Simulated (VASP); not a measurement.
# NaLiICl (P4/mmm) in VASP: a series of runs

NaLiICl is run at these levels: PBEsol; tasks: single point.

All numbers are computed with VASP 6.6.1; they aren't measurements. Logs are shortened: lines on timing, memory, paths and dates and some standing lists are left out, and cuts for length are marked.

## 1. The cell of the first run

It takes space group P4/mmm (No. 123, tetragonal). The conventional cell has a = 4.255 Å, b = 4.255 Å, c = 5.967 Å, α = 90.00°, β = 90.00°, γ = 90.00°. Na (site symmetry 4/mmm) has 2 I at 2.98 Å and 4 Cl at 3.01 Å within 3.9 Å. Li (site symmetry 4/mmm) has 2 Cl at 2.98 Å and 4 I at 3.01 Å within 3.9 Å. I (site symmetry 4/mmm) has 2 Na at 2.98 Å and 4 Li at 3.01 Å within 3.9 Å. Within 3.9 Å of Cl (site symmetry 4/mmm) lie 2 Li at 2.98 Å and 4 Na at 3.01 Å.

## 2. Single point, PBEsol (strain +0.040 along x and y, -0.040 along z)

File INCAR:

```
PREC     = Accurate       # precision mode
ENCUT    = 520            # plane-wave cutoff, eV
EDIFF    = 1E-7           # SCF threshold, eV
ISMEAR   = 0              # smearing method
SIGMA    = 0.05           # smearing width, eV
LREAL    = F              # projectors in reciprocal space
LASPH    = T              # aspherical terms in the spheres
NELM     = 100            # most SCF steps
ALGO     = Normal         # electronic algorithm
ISIF     = 2              # what is computed and relaxed
LWAVE    = F              # write WAVECAR
LCHARG   = F              # write CHGCAR
GGA      = PS             # functional
NBANDS   = 20             # bands
```

File KPOINTS:

```
regular mesh
0
Gamma
  6 6 4
```

File POSCAR:

```
NaLiICl
1.0
    4.2553014400      0.0000000000      0.0000000000
    0.0000000000      4.2553014400      0.0000000000
    0.0000000000      0.0000000000      5.9667302400
Na Li I Cl
1 1 1 1
Direct
    0.5000000000      0.5000000000      0.5000000000
    0.0000000000      0.0000000000      0.0000000000
    0.5000000000      0.5000000000      0.0000000000
    0.0000000000      0.0000000000      0.5000000000
```

Potentials or basis: VASP PAW PBE potentials, release 64 (Na_pv, Li_sv, I, Cl).

The run is started by

```console
$ cat potpaw_PBE.64/Na_pv/POTCAR potpaw_PBE.64/Li_sv/POTCAR potpaw_PBE.64/I/POTCAR potpaw_PBE.64/Cl/POTCAR > POTCAR
$ mpirun -np 1 vasp_std > vasp.out
```

OUTCAR:

```text
PREC = Accurate
   ENCUT = 520
   EDIFF = 1E-7
   ISMEAR = 0
   LREAL = F
   LASPH = T
   NELM = 100
   ISIF = 2
   GGA = PS

 ion  position               nearest neighbor table
   1  0.500  0.500  0.500-   3 2.98   3 2.98
   2  0.000  0.000  0.000-   3 3.01   3 3.01   3 3.01   3 3.01
   3  0.500  0.500  0.000-   1 2.98   1 2.98   2 3.01   2 3.01   2 3.01   2 3.01
   4  0.000  0.000  0.500-

  LATTYP: Found a simple tetragonal cell.
 ALAT       =     4.2553014400
 C/A-ratio  =     1.4021874417

  Lattice vectors:

 A1 = (   4.2553014400,   0.0000000000,   0.0000000000)
 A2 = (   0.0000000000,   4.2553014400,   0.0000000000)
 A3 = (   0.0000000000,   0.0000000000,   5.9667302400)

Analysis of symmetry for initial positions (statically):
=====================================================================
 Subroutine PRICEL returns:
 Original cell was already a primitive cell.

 Routine SETGRP: Setting up the symmetry group for a
 simple tetragonal supercell.

 Subroutine GETGRP returns: Found 16 space group operations
 (whereof 16 operations were pure point group operations)
 out of a pool of 16 trial point group operations.

The static configuration has the point symmetry D_4h.

Analysis of symmetry for dynamics (positions and initial velocities):
=====================================================================
 Subroutine PRICEL returns:
 Original cell was already a primitive cell.

 Routine SETGRP: Setting up the symmetry group for a
 simple tetragonal supercell.

 Subroutine GETGRP returns: Found 16 space group operations
 (whereof 16 operations were pure point group operations)
 out of a pool of 16 trial point group operations.

The dynamic configuration has the point symmetry D_4h.

 Subroutine INISYM returns: Found 16 space group operations
 (whereof 16 operations are pure point group operations),
 and found     1 'primitive' translations

----------------------------------------------------------------------------------------

                                     Primitive cell

  volume of cell :     108.0431

  direct lattice vectors                    reciprocal lattice vectors
     4.255301440  0.000000000  0.000000000     0.235000978  0.000000000  0.000000000
     0.000000000  4.255301440  0.000000000     0.000000000  0.235000978  0.000000000
     0.000000000  0.000000000  5.966730240     0.000000000  0.000000000  0.167595980

  length of vectors
     4.255301440  4.255301440  5.966730240     0.235000978  0.235000978  0.167595980

  position of ions in fractional coordinates (direct lattice)
     0.500000000  0.500000000  0.500000000
     0.000000000  0.000000000  0.000000000
     0.500000000  0.500000000  0.000000000
     0.000000000  0.000000000  0.500000000

  ion indices of the primitive-cell ions
   primitive index   ion index
                 1           1
                 2           2
                 3           3
                 4           4

----------------------------------------------------------------------------------------

 KPOINTS: regular mesh

Automatic generation of k-mesh.
 Grid dimensions read from file:
 generate k-points for:    6    6    4

 Generating k-lattice:

  Cartesian coordinates                     Fractional coordinates (reciprocal lattice)
     0.039166830  0.000000000  0.000000000     0.166666667  0.000000000  0.000000000
     0.000000000  0.039166830  0.000000000     0.000000000  0.166666667  0.000000000
     0.000000000  0.000000000  0.041898995     0.000000000  0.000000000  0.250000000

  Length of vectors
     0.039166830  0.039166830  0.041898995

  Shift w.r.t. Gamma in fractional coordinates (k-lattice)
     0.000000000  0.000000000  0.000000000

 Subroutine IBZKPT returns following result:
 ===========================================

 Found     30 irreducible k-points:

 Following reciprocal coordinates:
            Coordinates               Weight
  0.000000  0.000000  0.000000      1.000000
  0.166667  0.000000  0.000000      4.000000
  0.333333  0.000000  0.000000      4.000000
  0.500000  0.000000  0.000000      2.000000
  0.166667  0.166667  0.000000      4.000000
  0.333333  0.166667  0.000000      8.000000
[... 16 lines left out ...]
  0.333333  0.000000  0.500000      4.000000
  0.500000  0.000000  0.500000      2.000000
 [... further k-points ...]
   k-points           NKPTS =     30   k-points in BZ     NKDIM =     30   number of bands    NBANDS=     20
   number of dos      NEDOS =    301   number of ions     NIONS =      4
   total plane-waves  NPLWV =  49152
   dimension x,y,z NGX =    32 NGY =   32 NGZ =   48
   dimension x,y,z NGXF=    64 NGYF=   64 NGZF=   96
   ions per type =               1   1   1   1
   NGX,Y,Z   is equivalent  to a cutoff of  12.50, 12.50, 13.37 a.u.
   NGXF,Y,Z  is equivalent  to a cutoff of  25.00, 25.00, 26.75 a.u.
 SYSTEM =  unknown system
   PREC   = accura    normal or accurate (medium, high low for compatibility)
   ISTART =      0    job   : 0-new  1-cont  2-samecut
   ICHARG =      2    charge: 1-file 2-atom 10-const
   ISPIN  =      1    spin polarized calculation?
   LNONCOLLINEAR =      F non collinear calculations
   LSORBIT =      F    spin-orbit coupling
   LASPH  =      T    aspherical Exc in radial PAW
   ENCUT  =  520.0 eV  38.22 Ry    6.18 a.u.   7.91  7.91 11.09*2*pi/ulx,y,z
   NELM   =    100;   NELMIN=  2; NELMDL= -5     # of ELM steps
   EDIFF  = 0.1E-06   stopping-criterion for ELM
   LREAL  =      F    real-space projection
   EDIFFG = 0.1E-05   stopping-criterion for IOM
   NSW    =      0    number of steps for IOM
   IBRION =     -1    ionic relax: 0-MD 1-quasi-New 2-CG
   NFREE  =      0    steps in history (QN), initial steepest desc. (CG)
   ISIF   =      2    stress and relaxation
   ISYM   =      2    0-nonsym 1-usesym 2-fastsym
   POTIM  = 0.5000    time-step for ionic-motion
   TEBEG  =    0.0;   TEEND  =   0.0 temperature during run
   PSTRESS=    0.0 pullay stress
   NELECT =      24.0000    total number of electrons
   NUPDOWN=      -1.0000    fix difference up-down
   EMIN   =  10.00;   EMAX   =-10.00  energy-range for DOS
   EFERMI =   0.00;   METHOD = LEGACY
   ISMEAR =     0;   SIGMA  =   0.05  broadening in eV -4-tet -1-fermi 0-gaus
   EFERMI_NEDOS =   21; number of points for ismear=-14 and -15
   IALGO  =     38    algorithm
   IMIX   =      4    mixing-type and parameters
     AMIX     =   0.40;   BMIX     =  1.00
     AMIX_MAG =   1.60;   BMIX_MAG =  1.00
  volume/ion in A,a.u.               =      27.01       182.28
  Fermi-wavevector in a.u.,A,eV,Ry     =   0.991470  1.873607 13.374699  0.983013
  Thomas-Fermi vector in A             =   2.123214
   LORBIT       =      0    0 simple, 1 ext, 2 COOP (PROOUT), +10 PAW based schemes
   GGA     = PS    functional components
   LHFCALC =     F    Hartree Fock is set to
   AEXX    =    0.0000 exact exchange contribution
   IVDW    =     0    specifies the selected vdW correction
   LEPSILON=     F    determine dielectric tensor
   LRPA    =     F    only Hartree local field effects (RPA)
 non-spin polarized calculation
 Gauss-broadening in eV      SIGMA  =   0.05
  energy-cutoff  :      520.00
  volume of cell :      108.04
 maximum number of plane-waves:      2936
 NGX is ok and might be reduce to    32
   NGX = 15   NGY = 15   NGZ = 23

 number of electron      23.9999978 magnetization

 Free energy of the ion-electron system (eV)
  ---------------------------------------------------
  ext. energy  EPLUGINS =         0.00000000
  ---------------------------------------------------
  free energy    TOTEN  =       -12.86989993 eV

  energy without entropy =      -12.86989993  energy(sigma->0) =      -12.86989993

 E-fermi :   0.6048     XC(G=0):  -7.9537

 val. band max:        0.3333274019   @ k =   0.5000   0.0000   0.5000
 cond. band min:       4.3858043872   @ k =   0.0000   0.0000   0.0000
 fundamental gap:      4.0524769852
 Fermi energy:         0.6048275247

 k-point     1 :       0.0000    0.0000    0.0000
  band No.  band energies     occupation
      1     -44.1345      2.00000
      2     -21.3682      2.00000
      3     -21.3270      2.00000
      4     -21.3270      2.00000
      5     -12.4359      2.00000
      6     -10.6961      2.00000
[... 12 lines left out ...]
     19       9.8853      0.00000
     20      10.7186      0.00000

 k-point     2 :       0.1667    0.0000    0.0000
  band No.  band energies     occupation
      1     -44.1345      2.00000
      2     -21.3681      2.00000
      3     -21.3286      2.00000
      4     -21.3268      2.00000
      5     -12.4134      2.00000
      6     -10.6620      2.00000
[... 12 lines left out ...]
     19       9.7504      0.00000
     20       9.9658      0.00000

 k-point     3 :       0.3333    0.0000    0.0000
  band No.  band energies     occupation
      1     -44.1345      2.00000
      2     -21.3679      2.00000
      3     -21.3318      2.00000
      4     -21.3264      2.00000
      5     -12.3676      2.00000
      6     -10.5913      2.00000
[... 12 lines left out ...]
     19       9.7574      0.00000
     20      10.3366      0.00000

 k-point     4 :       0.5000    0.0000    0.0000
  band No.  band energies     occupation
      1     -44.1344      2.00000
      2     -21.3678      2.00000
      3     -21.3335      2.00000
      4     -21.3262      2.00000
      5     -12.3444      2.00000
      6     -10.5546      2.00000
[... 429 lines left out ...]
 k-point    23 :       0.3333    0.0000    0.5000
  band No.  band energies     occupation
      1     -44.1345      2.00000
      2     -21.3688      2.00000
      3     -21.3318      2.00000
      4     -21.3264      2.00000
      5     -12.3633      2.00000
      6     -10.5759      2.00000
[... 12 lines left out ...]
     19       9.4738      0.00000
     20       9.5740      0.00000

 k-point    24 :       0.5000    0.0000    0.5000
  band No.  band energies     occupation
      1     -44.1345      2.00000
      2     -21.3686      2.00000
      3     -21.3334      2.00000
      4     -21.3262      2.00000
      5     -12.3443      2.00000
      6     -10.5287      2.00000
[... 12 lines left out ...]
     19       9.6249      0.00000
     20       9.9174      0.00000

 [... further k-points ...]

------------------------ aborting loop because EDIFF is reached ----------------------------------------

  FORCE on cell =-STRESS in cart. coord.  units (eV):
  Direction    XX          YY          ZZ          XY          YZ          ZX
  --------------------------------------------------------------------------------------
  -------------------------------------------------------------------------------------
  Total       -1.5697170     -1.5697170     -0.2317154      0.0000000      0.0000000      0.0000000
  in kB      -23.2774216    -23.2774216     -3.4361205      0.0000000      0.0000000      0.0000000
  external PRESSURE =     -16.6636546 kB  Pullay stress =       0.0000000 kB

 VOLUME and BASIS-vectors are now :
 -----------------------------------------------------------------------------
  energy-cutoff  :      520.00
  volume of cell :      108.04
      direct lattice vectors                 reciprocal lattice vectors
     4.255301440  0.000000000  0.000000000     0.235000978  0.000000000  0.000000000
     0.000000000  4.255301440  0.000000000     0.000000000  0.235000978  0.000000000
     0.000000000  0.000000000  5.966730240     0.000000000  0.000000000  0.167595980

 POSITION                                       TOTAL-FORCE (eV/Angst)
 -----------------------------------------------------------------------------------
      2.12765      2.12765      2.98337         0.000000      0.000000      0.000000
      0.00000      0.00000      0.00000         0.000000      0.000000      0.000000
      2.12765      2.12765      0.00000         0.000000      0.000000      0.000000
      0.00000      0.00000      2.98337         0.000000      0.000000      0.000000
 -----------------------------------------------------------------------------------
    total drift:                                0.000000     -0.000000     -0.000000

  FREE ENERGIE OF THE ION-ELECTRON SYSTEM (eV)
  ---------------------------------------------------
  free  energy   TOTEN  =       -12.8698999313 eV

  energy  without entropy=      -12.8698999313  energy(sigma->0) =      -12.86989993
```

It took 40 s on 1 thread of Intel Xeon Platinum 8175M at 2.50GHz (Skylake/Cascade Lake), shared host; peak memory 0.25 GiB.

Results:

```
Free energy            : -12.8699 eV
Band gap on the k mesh : 4.05 eV (least direct gap 4.17 eV)
```

Caveat: the cell differs from its parent crystal (strain +0.040 along x and y, -0.040 along z); the cutoff is under 1.25 times the usual one of these potentials, so pressure, stress and relaxed cells hold a basis-set (Pulay) error; the PAW data sets were made with another functional, which shifts forces and pressure a little; spin-orbit coupling is left out, which moves the levels of the heavy elements. A k mesh can miss the band edges.

## 3. Single point, PBEsol (strain +0.080 along x and y, -0.080 along z)

File INCAR:

```
PREC = Accurate ; ENCUT = 520
EDIFF = 1E-7 ; ISMEAR = 0
SIGMA = 0.05 ; LREAL = F
LASPH = T ; NELM = 100
ALGO = Normal ; ISIF = 2
LWAVE = F ; LCHARG = F
GGA = PS ; NBANDS = 20
```

File KPOINTS:

```
Automatic mesh
0
Gamma
  6 6 4
```

File POSCAR:

```
NaLiICl
1.0
    4.4189668800      0.0000000000      0.0000000000
    0.0000000000      4.4189668800      0.0000000000
    0.0000000000      0.0000000000      5.7181164800
Na Li I Cl
1 1 1 1
Direct
    0.5000000000      0.5000000000      0.5000000000
    0.0000000000      0.0000000000      0.0000000000
    0.5000000000      0.5000000000      0.0000000000
    0.0000000000      0.0000000000      0.5000000000
```

Potentials or basis: VASP PAW PBE potentials, release 64 (Na_pv, Li_sv, I, Cl).

The run is started by

```console
$ cat potpaw_PBE.64/Na_pv/POTCAR potpaw_PBE.64/Li_sv/POTCAR potpaw_PBE.64/I/POTCAR potpaw_PBE.64/Cl/POTCAR > POTCAR
$ mpirun -np 1 vasp_std > vasp.out
```

It took 54 s on 1 thread of Intel Xeon Platinum 8175M at 2.50GHz (Skylake/Cascade Lake), shared host; peak memory 0.28 GiB.

The run converged. Its results:

```
Free energy            : -12.7263 eV
Band gap on the k mesh : 4.04 eV
```

Levels at points of the mesh, in eV from the valence-band top:
```
           k point  band 9  band 10  band 11  band 12  band 13  band 14  band 15  band 16
(0.00, 0.00, 0.00)   -0.98    -0.20     0.00     0.00     4.04     5.44     6.24     9.12
(0.50, 0.00, 0.00)   -1.28    -0.86    -0.70    -0.03     5.81     7.11     7.15     7.28
(0.50, 0.50, 0.00)   -1.16    -0.63    -0.63    -0.63     4.91     6.16     6.65     6.65
(0.00, 0.00, 0.50)   -0.74    -0.74    -0.31    -0.31     5.59     6.39     6.83     8.01
(0.50, 0.00, 0.50)   -0.68    -0.39    -0.24    -0.02     5.15     5.34     6.73     8.68
(0.50, 0.50, 0.50)   -1.29    -1.29    -1.19    -0.98     6.03     7.42     7.42     7.69
```

Caveat: the cell differs from its parent crystal (strain +0.080 along x and y, -0.080 along z); the cutoff is under 1.25 times the usual one of these potentials, so pressure, stress and relaxed cells hold a basis-set (Pulay) error; the PAW data sets were made with another functional, which shifts forces and pressure a little; spin-orbit coupling is left out, which moves the levels of the heavy elements.

## 4. Single point, PBEsol (strain +0.000 along x and y, +0.080 along z)

File INCAR:

```
ALGO = Normal ; EDIFF = 1E-6
ENCUT = 520 ; GGA = PS
ISIF = 2 ; ISMEAR = 0
LASPH = True ; LCHARG = True
LELF = True ; LREAL = False
LVHAR = True ; LWAVE = False
NBANDS = 20 ; NELM = 60
PREC = Accurate ; SIGMA = 0.05
```

File KPOINTS:

```
k-points
0
Gamma
  6 6 4
```

File POSCAR:

```
NaLiICl
1.0
    4.0916360000      0.0000000000      0.0000000000
    0.0000000000      4.0916360000      0.0000000000
    0.0000000000      0.0000000000      6.7125715200
Na Li I Cl
1 1 1 1
Direct
    0.5000000000      0.5000000000      0.5000000000
    0.0000000000      0.0000000000      0.0000000000
    0.5000000000      0.5000000000      0.0000000000
    0.0000000000      0.0000000000      0.5000000000
```

The run is started by

```console
$ cat potpaw_PBE.64/Na_pv/POTCAR potpaw_PBE.64/Li_sv/POTCAR potpaw_PBE.64/I/POTCAR potpaw_PBE.64/Cl/POTCAR > POTCAR
$ mpirun -np 1 vasp_std > vasp.out
```

Wall time 54 s (1 thread of Intel Xeon Platinum 8175M at 2.50GHz (Skylake/Cascade Lake), shared host); peak memory 0.24 GiB.

It converged, with:

* Free energy: -12.8540 eV
* Band gap on the k mesh: 3.78 eV (least direct gap 4.14 eV)

Levels at points of the mesh, in eV from the valence-band top:
```
           k point  band 8  band 9  band 10  band 11  band 12  band 13  band 14  band 15  band 16  band 17
(0.00, 0.00, 0.00)   -0.97   -0.97    -0.37    -0.37    -0.37     3.78     5.34     6.33     8.26     8.86
(0.50, 0.00, 0.00)   -1.96   -1.25    -1.06    -0.84     0.00     5.70     5.89     6.91     6.93     6.94
(0.50, 0.50, 0.00)   -2.44   -1.49    -1.49    -1.04    -0.66     4.55     5.91     6.18     6.18     8.25
(0.00, 0.00, 0.50)   -1.36   -0.89    -0.89    -0.47    -0.47     5.21     5.62     6.55     7.32     7.43
(0.50, 0.00, 0.50)   -2.27   -0.86    -0.83    -0.65     0.00     4.58     5.38     6.81     7.01     8.31
(0.50, 0.50, 0.50)   -2.30   -1.70    -1.70    -1.06    -0.76     5.11     6.93     7.09     7.09     7.28
```

Caveat: the cell differs from its parent crystal (strain +0.000 along x and y, +0.080 along z); the cutoff is under 1.25 times the usual one of these potentials, so pressure, stress and relaxed cells hold a basis-set (Pulay) error; the PAW data sets were made with another functional, which shifts forces and pressure a little; spin-orbit coupling is left out, which moves the levels of the heavy elements. A k mesh can miss the band edges.

[end of part 1 of 2]
